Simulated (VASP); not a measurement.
# CsLiMoO4 (F-43m) in VASP: further runs

Runs on CsLiMoO4. Level: LDA. Tasks: single point, relaxation of cell and atoms.

Everything below comes from runs of VASP 6.6.1. Logs are shortened: lines on timing, memory, paths and dates and some standing lists are left out, and cuts for length are marked.

### Step 1. The cell of the first run

Symmetry: F-43m, No. 216, cubic system. Conventional cell: a = 8.253 Å, b = 8.253 Å, c = 8.253 Å, α = 90.00°, β = 90.00°, γ = 90.00°. Within 4.5 Å of Cs (site symmetry -43m) lie 12 O at 3.43 Å and 4 Li at 3.57 Å and 6 Mo at 4.13 Å. Within 2.4 Å of Li (site symmetry -43m) lie 4 O at 1.82 Å. Mo (site symmetry -43m) has 4 O at 1.75 Å within 2.3 Å. O (site symmetry 3m) has 1 Mo at 1.75 Å and 1 Li at 1.82 Å within 2.3 Å.

### Step 2. Single point, LDA

The input, INCAR:

```
PREC = Accurate
ENCUT = 520
EDIFF = 1E-7
ISMEAR = 0
SIGMA = 0.01
LREAL = False
LASPH = True
NELM = 100
ALGO = Normal
ISIF = 2
LWAVE = False
LCHARG = False
GGA = CA
NBANDS = 34
```

The input, KPOINTS:

```
Automatic mesh
0
Gamma
  4 4 4
```

The input, POSCAR:

```
CsLiMoO4
1.0
    0.0000000000      4.1263348458      4.1263348458
    4.1263348458      0.0000000000      4.1263348458
    4.1263348458      4.1263348458      0.0000000000
Cs Li Mo O
1 1 1 4
Direct
    0.7500000000      0.7500000000      0.7500000000
    0.5000000000      0.5000000000      0.5000000000
    0.2500000000      0.2500000000      0.2500000000
    0.8819175438      0.3726941521      0.3726941521
    0.3726941521      0.3726941521      0.8819175438
    0.3726941521      0.8819175438      0.3726941521
    0.3726941521      0.3726941521      0.3726941521
```

Potentials or basis: VASP PAW LDA potentials, release 64 (Cs_sv, Li_sv, Mo_sv, O).

Launch:

```bash
cat potpaw_LDA.64/Cs_sv/POTCAR potpaw_LDA.64/Li_sv/POTCAR potpaw_LDA.64/Mo_sv/POTCAR potpaw_LDA.64/O/POTCAR > POTCAR
mpirun -np 1 vasp_std > vasp.out
```

OUTCAR:

```text
PREC = Accurate
   ENCUT = 520
   EDIFF = 1E-7
   ISMEAR = 0
   LREAL = False
   LASPH = True
   NELM = 100
   ISIF = 2
   GGA = CA

 ion  position               nearest neighbor table
   1  0.750  0.750  0.750-
   2  0.500  0.500  0.500-   7 1.82   5 1.82   6 1.82   4 1.82
   3  0.250  0.250  0.250-   4 1.75   5 1.75   6 1.75   7 1.75
   4  0.882  0.373  0.373-   3 1.75   2 1.82
   5  0.373  0.373  0.882-   3 1.75   2 1.82
   6  0.373  0.882  0.373-   3 1.75   2 1.82
   7  0.373  0.373  0.373-   3 1.75   2 1.82

  LATTYP: Found a face centered cubic cell.
 ALAT       =     8.2526696916

  Lattice vectors:

 A1 = (   0.0000000000,   4.1263348458,   4.1263348458)
 A2 = (   4.1263348458,   0.0000000000,   4.1263348458)
 A3 = (   4.1263348458,   4.1263348458,   0.0000000000)

Analysis of symmetry for initial positions (statically):
=====================================================================
 Subroutine PRICEL returns:
 Original cell was already a primitive cell.

 Routine SETGRP: Setting up the symmetry group for a
 face centered cubic supercell.

 Subroutine GETGRP returns: Found 24 space group operations
 (whereof 24 operations were pure point group operations)
 out of a pool of 48 trial point group operations.

The static configuration has the point symmetry T_d .

Analysis of symmetry for dynamics (positions and initial velocities):
=====================================================================
 Subroutine PRICEL returns:
 Original cell was already a primitive cell.

 Routine SETGRP: Setting up the symmetry group for a
 face centered cubic supercell.

 Subroutine GETGRP returns: Found 24 space group operations
 (whereof 24 operations were pure point group operations)
 out of a pool of 48 trial point group operations.

The dynamic configuration has the point symmetry T_d .

 Subroutine INISYM returns: Found 24 space group operations
 (whereof 24 operations are pure point group operations),
 and found     1 'primitive' translations

----------------------------------------------------------------------------------------

                                     Primitive cell

  volume of cell :     140.5152
[... 81 lines left out ...]
   NELM   =    100;   NELMIN=  2; NELMDL= -5     # of ELM steps
   EDIFF  = 0.1E-06   stopping-criterion for ELM
   LREAL  =      F    real-space projection
   EDIFFG = 0.1E-05   stopping-criterion for IOM
   NSW    =      0    number of steps for IOM
   IBRION =     -1    ionic relax: 0-MD 1-quasi-New 2-CG
   NFREE  =      0    steps in history (QN), initial steepest desc. (CG)
   ISIF   =      2    stress and relaxation
   ISYM   =      2    0-nonsym 1-usesym 2-fastsym
   POTIM  = 0.5000    time-step for ionic-motion
   TEBEG  =    0.0;   TEEND  =   0.0 temperature during run
   PSTRESS=    0.0 pullay stress
   NELECT =      50.0000    total number of electrons
   NUPDOWN=      -1.0000    fix difference up-down
   EMIN   =  10.00;   EMAX   =-10.00  energy-range for DOS
   EFERMI =   0.00;   METHOD = LEGACY
   ISMEAR =     0;   SIGMA  =   0.01  broadening in eV -4-tet -1-fermi 0-gaus
   EFERMI_NEDOS =   21; number of points for ismear=-14 and -15
   IALGO  =     38    algorithm
   IMIX   =      4    mixing-type and parameters
     AMIX     =   0.40;   BMIX     =  1.00
     AMIX_MAG =   1.60;   BMIX_MAG =  1.00
  volume/ion in A,a.u.               =      20.07       135.46
  Fermi-wavevector in a.u.,A,eV,Ry     =   1.160086  2.192246 18.310729  1.345801
  Thomas-Fermi vector in A             =   2.296673
   LORBIT       =      0    0 simple, 1 ext, 2 COOP (PROOUT), +10 PAW based schemes
   GGA     = CA    functional components
   LHFCALC =     F    Hartree Fock is set to
   AEXX    =    0.0000 exact exchange contribution
   IVDW    =     0    specifies the selected vdW correction
   LEPSILON=     F    determine dielectric tensor
   LRPA    =     F    only Hartree local field effects (RPA)
 non-spin polarized calculation
 Gauss-broadening in eV      SIGMA  =   0.01
  energy-cutoff  :      520.00
  volume of cell :      140.52
 maximum number of plane-waves:      3828
 NGX is ok and might be reduce to    48
   NGX = 21   NGY = 21   NGZ = 21

 number of electron      50.0000008 magnetization

 Free energy of the ion-electron system (eV)
  ---------------------------------------------------
  ext. energy  EPLUGINS =         0.00000000
  ---------------------------------------------------
  free energy    TOTEN  =       -53.08706986 eV

  energy without entropy =      -53.08706986  energy(sigma->0) =      -53.08706986

 E-fermi :  -0.7096     XC(G=0):  -8.5441

 val. band max:       -0.9114648053   @ k =   0.5000   0.0000   0.0000
 cond. band min:       3.5735366617   @ k =   0.5000   0.5000   0.0000
 fundamental gap:      4.4850014670
 Fermi energy:        -0.7096199659

 k-point     1 :       0.0000    0.0000    0.0000
  band No.  band energies     occupation
      1     -60.7420      2.00000
      2     -40.9798      2.00000
      3     -35.3390      2.00000
      4     -35.3390      2.00000
      5     -35.3390      2.00000
      6     -19.8168      2.00000
[... 285 lines left out ...]
     33       7.4199      0.00000
     34       7.6849      0.00000

------------------------ aborting loop because EDIFF is reached ----------------------------------------

  FORCE on cell =-STRESS in cart. coord.  units (eV):
  Direction    XX          YY          ZZ          XY          YZ          ZX
  --------------------------------------------------------------------------------------
  -------------------------------------------------------------------------------------
  Total        0.4294282      0.4294282      0.4294282     -0.0000000     -0.0000000     -0.0000000
  in kB        4.8964101      4.8964101      4.8964101     -0.0000000     -0.0000000     -0.0000000
  external PRESSURE =       4.8964101 kB  Pullay stress =       0.0000000 kB

 VOLUME and BASIS-vectors are now :
 -----------------------------------------------------------------------------
  energy-cutoff  :      520.00
  volume of cell :      140.52
      direct lattice vectors                 reciprocal lattice vectors
     0.000000000  4.126334846  4.126334846    -0.121172910  0.121172910  0.121172910
     4.126334846  0.000000000  4.126334846     0.121172910 -0.121172910  0.121172910
     4.126334846  4.126334846  0.000000000     0.121172910  0.121172910 -0.121172910

 POSITION                                       TOTAL-FORCE (eV/Angst)
 -----------------------------------------------------------------------------------
      6.18950      6.18950      6.18950         0.000000      0.000000      0.000000
      4.12633      4.12633      4.12633         0.000000      0.000000      0.000000
      2.06317      2.06317      2.06317         0.000000      0.000000      0.000000
      3.07572      5.17695      5.17695         0.113848     -0.113848     -0.113848
      5.17695      5.17695      3.07572        -0.113848     -0.113848      0.113848
      5.17695      3.07572      5.17695        -0.113848      0.113848     -0.113848
      3.07572      3.07572      3.07572         0.113848      0.113848      0.113848
 -----------------------------------------------------------------------------------
    total drift:                               -0.000001     -0.000001     -0.000001

  FREE ENERGIE OF THE ION-ELECTRON SYSTEM (eV)
  ---------------------------------------------------
  free  energy   TOTEN  =       -53.0870698583 eV

  energy  without entropy=      -53.0870698583  energy(sigma->0) =      -53.08706986
```

OSZICAR:

```text
N       E                     dE             d eps       ncg     rms          rms(c)
DAV:   1     0.420237054199E+03    0.42024E+03   -0.26273E+04   576   0.137E+03
DAV:   2    -0.359984633785E+02   -0.45624E+03   -0.44241E+03   728   0.357E+02
DAV:   3    -0.656203481013E+02   -0.29622E+02   -0.29514E+02   736   0.901E+01
DAV:   4    -0.667346613797E+02   -0.11143E+01   -0.11114E+01   896   0.134E+01
DAV:   5    -0.667645358244E+02   -0.29874E-01   -0.29872E-01   718   0.164E+00    0.694E+01
DAV:   6    -0.550578547644E+02    0.11707E+02   -0.56316E+01   602   0.577E+01    0.126E+01
DAV:   7    -0.536984542500E+02    0.13594E+01   -0.17053E+01   610   0.307E+01    0.204E+01
DAV:   8    -0.531358393900E+02    0.56261E+00   -0.12371E+00   602   0.780E+00    0.487E+00
DAV:   9    -0.530867804196E+02    0.49059E-01   -0.14682E-01   750   0.245E+00    0.753E-01
DAV:  10    -0.530865339108E+02    0.24651E-03   -0.30174E-02   644   0.130E+00    0.373E-01
DAV:  11    -0.530860965021E+02    0.43741E-03   -0.36776E-03   606   0.456E-01    0.134E-01
DAV:  12    -0.530870506806E+02   -0.95418E-03   -0.11276E-03   606   0.153E-01    0.154E-01
DAV:  13    -0.530870680630E+02   -0.17382E-04   -0.12880E-04   676   0.741E-02    0.321E-02
DAV:  14    -0.530870694718E+02   -0.14088E-05   -0.49730E-05   670   0.476E-02    0.853E-03
DAV:  15    -0.530870701615E+02   -0.68961E-06   -0.32236E-06   674   0.944E-03    0.924E-03
DAV:  16    -0.530870699083E+02    0.25318E-06   -0.56561E-07   628   0.489E-03    0.213E-03
DAV:  17    -0.530870698583E+02    0.49943E-07   -0.24499E-07   642   0.306E-03
   1 F= -.53087070E+02 E0= -.53087070E+02  d E =0.000000E+00
```

Run time: 82 s. Hardware: 1 thread of AMD EPYC 7R43 (Zen 3), shared host; peak memory 0.23 GiB.

What came out:

* Free energy: -53.0871 eV
* Largest force: 0.197 eV/Å
* Band gap on the k mesh: 4.49 eV, indirect (least direct gap 4.53 eV)

Forces in eV/Å, atoms in the order of the input:
```
Cs   0.000  0.000  0.000
Li   0.000  0.000  0.000
Mo   0.000  0.000  0.000
O    0.114 -0.114 -0.114
O   -0.114 -0.114  0.114
O   -0.114  0.114 -0.114
O    0.114  0.114  0.114
```

Caveat: the cutoff is under 1.25 times the usual one of these potentials, so pressure, stress and relaxed cells hold a basis-set (Pulay) error; spin-orbit coupling is left out, which moves the levels of the heavy elements. Expect the measured gap to be larger: semilocal functionals such as LDA lack the derivative discontinuity.

### Step 3. Relaxation of cell and atoms, LDA

The input, INCAR:

```
PREC = Accurate ; ENCUT = 600
EDIFF = 1E-6 ; ISMEAR = 0
SIGMA = 0.01 ; LREAL = False
LASPH = True ; NELM = 100
ALGO = Normal ; ISIF = 3
LWAVE = False ; LCHARG = False
IBRION = 2 ; NSW = 80
EDIFFG = -0.001
```

The input, KPOINTS:

```
regular mesh
0
Gamma
  4 4 4
```

The input, POSCAR:

```
CsLiMoO4
1.0
    0.0000000000      4.1264725514      4.1264725514
    4.1264725514      0.0000000000      4.1264725514
    4.1264725514      4.1264725514      0.0000000000
Cs Li Mo O
1 1 1 4
Direct
    0.7500000000      0.7500000000      0.7500000000
    0.5000000000      0.5000000000      0.5000000000
    0.2500000000      0.2500000000      0.2500000000
    0.8819323305      0.3726892232      0.3726892232
    0.3726892232      0.3726892232      0.8819323305
    0.3726892232      0.8819323305      0.3726892232
    0.3726892232      0.3726892232      0.3726892232
```

Potentials or basis: VASP PAW LDA potentials, release 64 (Cs_sv, Li_sv, Mo_sv, O).

Launch:

```bash
cat potpaw_LDA.64/Cs_sv/POTCAR potpaw_LDA.64/Li_sv/POTCAR potpaw_LDA.64/Mo_sv/POTCAR potpaw_LDA.64/O/POTCAR > POTCAR
mpirun -np 1 vasp_std > vasp.out
```

Wall time 4.3 min (1 thread of AMD EPYC 7R43 (Zen 3), shared host); peak memory 0.26 GiB.

Results (log left out):

* Free energy: -53.0996 eV
* Relaxed volume: 20.06 Å³/atom
* Relaxed cell: a = 5.834 Å, b = 5.834 Å, c = 5.834 Å, α = 60.00°, β = 60.00°, γ = 60.00°
* Space group after relaxing (to 0.05 Å): F-43m (No. 216)
* Energy gained by relaxing: 0.2 meV/atom
* Ionic steps: 10
* Pressure after relaxing: 0.0 GPa
* Band gap on the k mesh: 4.45 eV, indirect (least direct gap 4.52 eV)

The path:
| step | energy change (eV) | largest force (eV/Å) | pressure (GPa) | volume (Å³) |
| --- | --- | --- | --- | --- |
| 1 | 0.0000 | 0.1942 | 0.37 | 140.53 |
| 2 | 0.0081 | 0.4757 | -1.26 | 141.47 |
| 3 | -0.0012 | 0.0115 | -0.09 | 140.78 |
| 4 | -0.0012 | 0.0162 | -0.09 | 140.77 |
| 5 | -0.0013 | 0.0071 | -0.05 | 140.59 |
| 6 | -0.0014 | 0.0017 | -0.01 | 140.41 |
| 7 | -0.0014 | 0.0019 | -0.01 | 140.40 |
| 8 | -0.0014 | 0.0038 | 0.00 | 140.37 |
| 9 | -0.0014 | 0.0032 | 0.02 | 140.39 |
| 10 | -0.0014 | 0.0007 | 0.01 | 140.43 |

Final structure:
```
Cs Li Mo O
1.0
     0.00000    4.12552    4.12552
     4.12552    0.00000    4.12552
     4.12552    4.12552    0.00000
Cs Li Mo O
1 1 1 4
Direct
  0.75000 0.75000 0.75000
  0.50000 0.50000 0.50000
  0.25000 0.25000 0.25000
  0.88113 0.37296 0.37296
  0.37296 0.37296 0.88113
  0.37296 0.88113 0.37296
  0.37296 0.37296 0.37296
```

Levels at points of the mesh, in eV from the valence-band top:
```
           k point  band 21  band 22  band 23  band 24  band 25  band 26  band 27  band 28  band 29  band 30
(0.00, 0.00, 0.00)    -1.36    -1.36    -0.01    -0.01    -0.01     4.52     4.64     4.64     6.79     6.79
(0.50, 0.00, 0.00)    -0.94    -0.83    -0.55    -0.55     0.00     4.85     4.85     5.71     6.62     6.70
(0.50, 0.50, 0.00)    -0.57    -0.49    -0.49    -0.39    -0.39     4.45     5.13     5.95     6.44     6.44
```

Caveat: the cutoff is under 1.25 times the usual one of these potentials, so pressure, stress and relaxed cells hold a basis-set (Pulay) error; spin-orbit coupling is left out, which moves the levels of the heavy elements. A k mesh can miss the band edges.
